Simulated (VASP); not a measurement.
# Tl2Pd (I4/mcm) in VASP: single point with PBEsol

Aim: the single point of Tl2Pd with PBEsol.

Everything below comes from runs of VASP 6.6.1. Logs are shortened: lines on timing, memory, paths and dates and some standing lists are left out, and cuts for length are marked.

## Step 1: The cell of the first run

The structure is tetragonal, space group I4/mcm (No. 140). The conventional cell has a = 6.737 Å, b = 6.737 Å, c = 5.723 Å, α = 90.00°, β = 90.00°, γ = 90.00°. Tl (site symmetry m2m) has 4 Pd at 2.89 Å and 11 Tl at 3.15 to 3.63 Å within 3.8 Å. Pd (site symmetry 422) has 2 Pd at 2.86 Å and 8 Tl at 2.89 Å within 3.8 Å.

## Step 2: Single point, PBEsol

Input file INCAR:

```
PREC     = Accurate       # precision mode
ENCUT    = 520            # plane-wave cutoff, eV
EDIFF    = 1E-6           # SCF threshold, eV
ISMEAR   = 0              # smearing method
SIGMA    = 0.1            # smearing width, eV
LREAL    = False          # projectors in reciprocal space
LASPH    = True           # aspherical terms in the spheres
NELM     = 100            # most SCF steps
ALGO     = Fast           # electronic algorithm
ISIF     = 2              # what is computed and relaxed
LWAVE    = False          # write WAVECAR
LCHARG   = False          # write CHGCAR
GGA      = PS             # functional
NBANDS   = 45             # bands
```

Input file KPOINTS:

```
regular mesh
0
Gamma
  8 8 8
```

Input file POSCAR:

```
Tl2Pd
1.0
   -3.3686018215      3.3686018215      2.8615933869
    3.3686018215     -3.3686018215      2.8615933869
    3.3686018215      3.3686018215     -2.8615933869
Tl Pd
4 2
Direct
    0.6652417839      0.1652417839      0.8304835677
    0.1652417839      0.3347582161      0.5000000000
    0.3347582161      0.8347582161      0.1695164323
    0.8347582161      0.6652417839      0.5000000000
    0.2500000000      0.2500000000      0.0000000000
    0.7500000000      0.7500000000      0.0000000000
```

Potentials or basis: VASP PAW PBE potentials, release 64 (Tl_d, Pd).

Run with:

```
$ cat potpaw_PBE.64/Tl_d/POTCAR potpaw_PBE.64/Pd/POTCAR > POTCAR
$ mpirun -np 1 vasp_std > vasp.out
```

OUTCAR:

```text
PREC = Accurate
   ENCUT = 520
   EDIFF = 1E-6
   ISMEAR = 0
   LREAL = False
   LASPH = True
   NELM = 100
   ISIF = 2
   GGA = PS

 ion  position               nearest neighbor table
   1  0.665  0.165  0.830-   5 2.89   6 2.89   5 2.89   6 2.89   3 3.15   3 3.29   3 3.29   4 3.56
                             2 3.56   2 3.56   4 3.56   4 3.63   2 3.63   2 3.63   4 3.63
   2  0.165  0.335  0.500-   6 2.89   6 2.89   5 2.89   5 2.89   4 3.15   4 3.29   4 3.29   1 3.56
                             3 3.56   3 3.56   1 3.56   1 3.63   3 3.63   1 3.63   3 3.63
   3  0.335  0.835  0.170-   5 2.89   6 2.89   5 2.89   6 2.89   1 3.15   1 3.29   1 3.29   4 3.56
                             2 3.56   4 3.56   2 3.56   4 3.63   2 3.63   4 3.63   2 3.63
   4  0.835  0.665  0.500-   5 2.89   5 2.89   6 2.89   6 2.89   2 3.15   2 3.29   2 3.29   3 3.56
                             1 3.56   1 3.56   3 3.56   3 3.63   1 3.63   1 3.63   3 3.63
   5  0.250  0.250  0.000-   6 2.86   6 2.86   1 2.89   3 2.89   4 2.89   4 2.89   2 2.89   2 2.89
                             3 2.89   1 2.89
   6  0.750  0.750  0.000-   5 2.86   5 2.86   1 2.89   3 2.89   2 2.89   2 2.89   4 2.89   4 2.89
                             1 2.89   3 2.89

  LATTYP: Found a body centered tetragonal cell.
 ALAT       =     6.7372036430
 C/A-ratio  =     0.8494899482

  Lattice vectors:

 A1 = (  -3.3686018215,   3.3686018215,   2.8615933869)
 A2 = (   3.3686018215,  -3.3686018215,   2.8615933869)
 A3 = (   3.3686018215,   3.3686018215,  -2.8615933869)

Analysis of symmetry for initial positions (statically):
=====================================================================
 Subroutine PRICEL returns:
 Original cell was already a primitive cell.

 Routine SETGRP: Setting up the symmetry group for a
 body centered tetragonal supercell.

 Subroutine GETGRP returns: Found 16 space group operations
 (whereof  8 operations were pure point group operations)
 out of a pool of 16 trial point group operations.

The static configuration has the point symmetry C_4h.
 The point group associated with its full space group is D_4h.

Analysis of symmetry for dynamics (positions and initial velocities):
=====================================================================
 Subroutine PRICEL returns:
 Original cell was already a primitive cell.

 Routine SETGRP: Setting up the symmetry group for a
 body centered tetragonal supercell.

 Subroutine GETGRP returns: Found 16 space group operations
 (whereof  8 operations were pure point group operations)
 out of a pool of 16 trial point group operations.

The dynamic configuration has the point symmetry C_4h.
 The point group associated with its full space group is D_4h.

 Subroutine INISYM returns: Found 16 space group operations
 (whereof  8 operations are pure point group operations),
 and found     1 'primitive' translations

----------------------------------------------------------------------------------------

                                     Primitive cell

  volume of cell :     129.8875

  direct lattice vectors                    reciprocal lattice vectors
    -3.368601821  3.368601821  2.861593387     0.000000000  0.148429534  0.174727829
     3.368601821 -3.368601821  2.861593387     0.148429534  0.000000000  0.174727829
     3.368601821  3.368601821 -2.861593387     0.148429534  0.148429534  0.000000000

  length of vectors
     5.557308087  5.557308087  5.557308087     0.229262166  0.229262166  0.209911061

  position of ions in fractional coordinates (direct lattice)
     0.665241784  0.165241784  0.830483568
     0.165241784  0.334758216  0.500000000
     0.334758216  0.834758216  0.169516432
     0.834758216  0.665241784  0.500000000
     0.250000000  0.250000000  0.000000000
     0.750000000  0.750000000  0.000000000

  ion indices of the primitive-cell ions
   primitive index   ion index
                 1           1
                 2           2
                 3           3
                 4           4
                 5           5
                 6           6

----------------------------------------------------------------------------------------

 KPOINTS: regular mesh

Automatic generation of k-mesh.
 Grid dimensions read from file:
 generate k-points for:    8    8    8

 Generating k-lattice:

  Cartesian coordinates                     Fractional coordinates (reciprocal lattice)
     0.000000000  0.018553692  0.021840979     0.125000000  0.000000000  0.000000000
     0.018553692  0.000000000  0.021840979     0.000000000  0.125000000  0.000000000
     0.018553692  0.018553692  0.000000000     0.000000000  0.000000000  0.125000000

  Length of vectors
     0.028657771  0.028657771  0.026238883

  Shift w.r.t. Gamma in fractional coordinates (k-lattice)
     0.000000000  0.000000000  0.000000000

 Subroutine IBZKPT returns following result:
 ===========================================

 Found     59 irreducible k-points:

 Following reciprocal coordinates:
            Coordinates               Weight
  0.000000  0.000000  0.000000      1.000000
  0.125000  0.000000  0.000000      8.000000
  0.250000  0.000000  0.000000      8.000000
  0.375000 -0.000000  0.000000      8.000000
  0.500000  0.000000  0.000000      4.000000
  0.125000  0.125000  0.000000      8.000000
[... 16 lines left out ...]
  0.250000  0.125000  0.125000     16.000000
  0.375000  0.125000  0.125000      8.000000
 [... further k-points ...]
   k-points           NKPTS =     59   k-points in BZ     NKDIM =     59   number of bands    NBANDS=     45
   number of dos      NEDOS =    301   number of ions     NIONS =      6
   total plane-waves  NPLWV =  74088
   dimension x,y,z NGX =    42 NGY =   42 NGZ =   42
   dimension x,y,z NGXF=    84 NGYF=   84 NGZF=   84
   ions per type =               4   2
   NGX,Y,Z   is equivalent  to a cutoff of  12.56, 12.56, 12.56 a.u.
   NGXF,Y,Z  is equivalent  to a cutoff of  25.13, 25.13, 25.13 a.u.
 SYSTEM =  unknown system
   PREC   = accura    normal or accurate (medium, high low for compatibility)
   ISTART =      0    job   : 0-new  1-cont  2-samecut
   ICHARG =      2    charge: 1-file 2-atom 10-const
   ISPIN  =      1    spin polarized calculation?
   LNONCOLLINEAR =      F non collinear calculations
   LSORBIT =      F    spin-orbit coupling
   LASPH  =      T    aspherical Exc in radial PAW
   ENCUT  =  520.0 eV  38.22 Ry    6.18 a.u.  10.33 10.33 10.33*2*pi/ulx,y,z
   NELM   =    100;   NELMIN=  2; NELMDL= -5     # of ELM steps
   EDIFF  = 0.1E-05   stopping-criterion for ELM
   LREAL  =      F    real-space projection
   EDIFFG = 0.1E-04   stopping-criterion for IOM
   NSW    =      0    number of steps for IOM
   IBRION =     -1    ionic relax: 0-MD 1-quasi-New 2-CG
   NFREE  =      0    steps in history (QN), initial steepest desc. (CG)
   ISIF   =      2    stress and relaxation
   ISYM   =      2    0-nonsym 1-usesym 2-fastsym
   POTIM  = 0.5000    time-step for ionic-motion
   TEBEG  =    0.0;   TEEND  =   0.0 temperature during run
   PSTRESS=    0.0 pullay stress
   NELECT =      72.0000    total number of electrons
   NUPDOWN=      -1.0000    fix difference up-down
   EMIN   =  10.00;   EMAX   =-10.00  energy-range for DOS
   EFERMI =   0.00;   METHOD = LEGACY
   ISMEAR =     0;   SIGMA  =   0.10  broadening in eV -4-tet -1-fermi 0-gaus
   EFERMI_NEDOS =   21; number of points for ismear=-14 and -15
   IALGO  =     68    algorithm
   IMIX   =      4    mixing-type and parameters
     AMIX     =   0.40;   BMIX     =  1.00
     AMIX_MAG =   1.60;   BMIX_MAG =  1.00
  volume/ion in A,a.u.               =      21.65       146.09
  Fermi-wavevector in a.u.,A,eV,Ry     =   1.344817  2.541336 24.606588  1.808533
  Thomas-Fermi vector in A             =   2.472780
   LORBIT       =      0    0 simple, 1 ext, 2 COOP (PROOUT), +10 PAW based schemes
   GGA     = PS    functional components
   LHFCALC =     F    Hartree Fock is set to
   AEXX    =    0.0000 exact exchange contribution
   IVDW    =     0    specifies the selected vdW correction
   LEPSILON=     F    determine dielectric tensor
   LRPA    =     F    only Hartree local field effects (RPA)
 non-spin polarized calculation
 RMM-DIIS sequential band-by-band and
 Gauss-broadening in eV      SIGMA  =   0.10
  energy-cutoff  :      520.00
  volume of cell :      129.89
 maximum number of plane-waves:      3527
 NGX is ok and might be reduce to    42
   NGX = 21   NGY = 21   NGZ = 21

 number of electron      72.0000007 magnetization

 Free energy of the ion-electron system (eV)
  ---------------------------------------------------
  ext. energy  EPLUGINS =         0.00000000
  ---------------------------------------------------
  free energy    TOTEN  =       -23.44743445 eV

  energy without entropy =      -23.43792081  energy(sigma->0) =      -23.44267763

 E-fermi :   8.2850     XC(G=0): -11.5628

 val. band max:        8.2611678031   @ k =   0.5000   0.5000   0.0000
 cond. band min:       8.2869986036   @ k =  -0.3750   0.5000   0.1250
 fundamental gap:      0.0258308005
 Fermi energy:         8.2849911031

 k-point     1 :       0.0000    0.0000    0.0000
  band No.  band energies     occupation
      1      -3.5912      2.00000
      2      -3.4716      2.00000
      3      -3.4455      2.00000
      4      -3.4455      2.00000
      5      -3.3893      2.00000
      6      -3.3820      2.00000
[... 37 lines left out ...]
     44      14.8987      0.00000
     45      14.9607      0.00000

 k-point     2 :       0.1250    0.0000    0.0000
  band No.  band energies     occupation
      1      -3.5620      2.00000
      2      -3.5222      2.00000
      3      -3.4796      2.00000
      4      -3.4511      2.00000
      5      -3.3949      2.00000
      6      -3.3699      2.00000
[... 37 lines left out ...]
     44      13.6247      0.00000
     45      15.0610      0.00000

 k-point     3 :       0.2500    0.0000    0.0000
  band No.  band energies     occupation
      1      -3.5703      2.00000
      2      -3.5507      2.00000
      3      -3.4988      2.00000
      4      -3.4571      2.00000
      5      -3.3842      2.00000
      6      -3.3693      2.00000
[... 37 lines left out ...]
     44      14.6161      0.00000
     45      14.7755      0.00000

 k-point     4 :       0.3750   -0.0000    0.0000
  band No.  band energies     occupation
      1      -3.5929      2.00000
      2      -3.5549      2.00000
      3      -3.5251      2.00000
      4      -3.4596      2.00000
      5      -3.3617      2.00000
      6      -3.3610      2.00000
[... 901 lines left out ...]
     44      13.7045      0.00000
     45      15.0571      0.00000

 k-point    23 :       0.2500    0.1250    0.1250
  band No.  band energies     occupation
      1      -3.5865      2.00000
      2      -3.5670      2.00000
      3      -3.5177      2.00000
      4      -3.4602      2.00000
      5      -3.4095      2.00000
      6      -3.3572      2.00000
[... 37 lines left out ...]
     44      14.1748      0.00000
     45      14.4400      0.00000

 k-point    24 :       0.3750    0.1250    0.1250
  band No.  band energies     occupation
      1      -3.5534      2.00000
      2      -3.5534      2.00000
      3      -3.5317      2.00000
      4      -3.5317      2.00000
      5      -3.4000      2.00000
      6      -3.4000      2.00000
[... 37 lines left out ...]
     44      13.9335      0.00000
     45      14.2275      0.00000

 [... further k-points ...]

------------------------ aborting loop because EDIFF is reached ----------------------------------------

  FORCE on cell =-STRESS in cart. coord.  units (eV):
  Direction    XX          YY          ZZ          XY          YZ          ZX
  --------------------------------------------------------------------------------------
  -------------------------------------------------------------------------------------
  Total       -0.0051073     -0.0051073      0.0104754      0.0000000      0.0000000      0.0000000
  in kB       -0.0629990     -0.0629990      0.1292150      0.0000000      0.0000000      0.0000000
  external PRESSURE =       0.0010724 kB  Pullay stress =       0.0000000 kB

 VOLUME and BASIS-vectors are now :
 -----------------------------------------------------------------------------
  energy-cutoff  :      520.00
  volume of cell :      129.89
      direct lattice vectors                 reciprocal lattice vectors
    -3.368601821  3.368601821  2.861593387     0.000000000  0.148429534  0.174727829
     3.368601821 -3.368601821  2.861593387     0.148429534  0.000000000  0.174727829
     3.368601821  3.368601821 -2.861593387     0.148429534  0.148429534  0.000000000

 POSITION                                       TOTAL-FORCE (eV/Angst)
 -----------------------------------------------------------------------------------
      1.11327      4.48187      0.00000        -0.000153     -0.000153      0.000000
      2.25533      1.11327      0.00000         0.000153     -0.000153     -0.000000
      2.25533     -1.11327      2.86159         0.000153      0.000153     -0.000000
      1.11327      2.25533      2.86159        -0.000153      0.000153      0.000000
      0.00000      0.00000      1.43080         0.000000      0.000000      0.000000
      0.00000      0.00000      4.29239         0.000000     -0.000000      0.000000
 -----------------------------------------------------------------------------------
    total drift:                               -0.000000     -0.000000      0.000000

  FREE ENERGIE OF THE ION-ELECTRON SYSTEM (eV)
  ---------------------------------------------------
  free  energy   TOTEN  =       -23.4474344544 eV

  energy  without entropy=      -23.4379208138  energy(sigma->0) =      -23.44267763
```

It took 11 min on 1 thread of Intel Xeon 8259CL, shared host; peak memory 0.44 GiB.

Results:

| Quantity | Value |
| --- | --- |
| Free energy | -23.4474 eV |
| Pressure | 0.0 GPa |
| Band gap on the k mesh | zero (bands 36 and 37 overlap by 1.77 eV) |

Caveat: the PAW data sets were made with another functional, which shifts forces and pressure a little; spin-orbit coupling is left out, which moves the levels of the heavy elements.
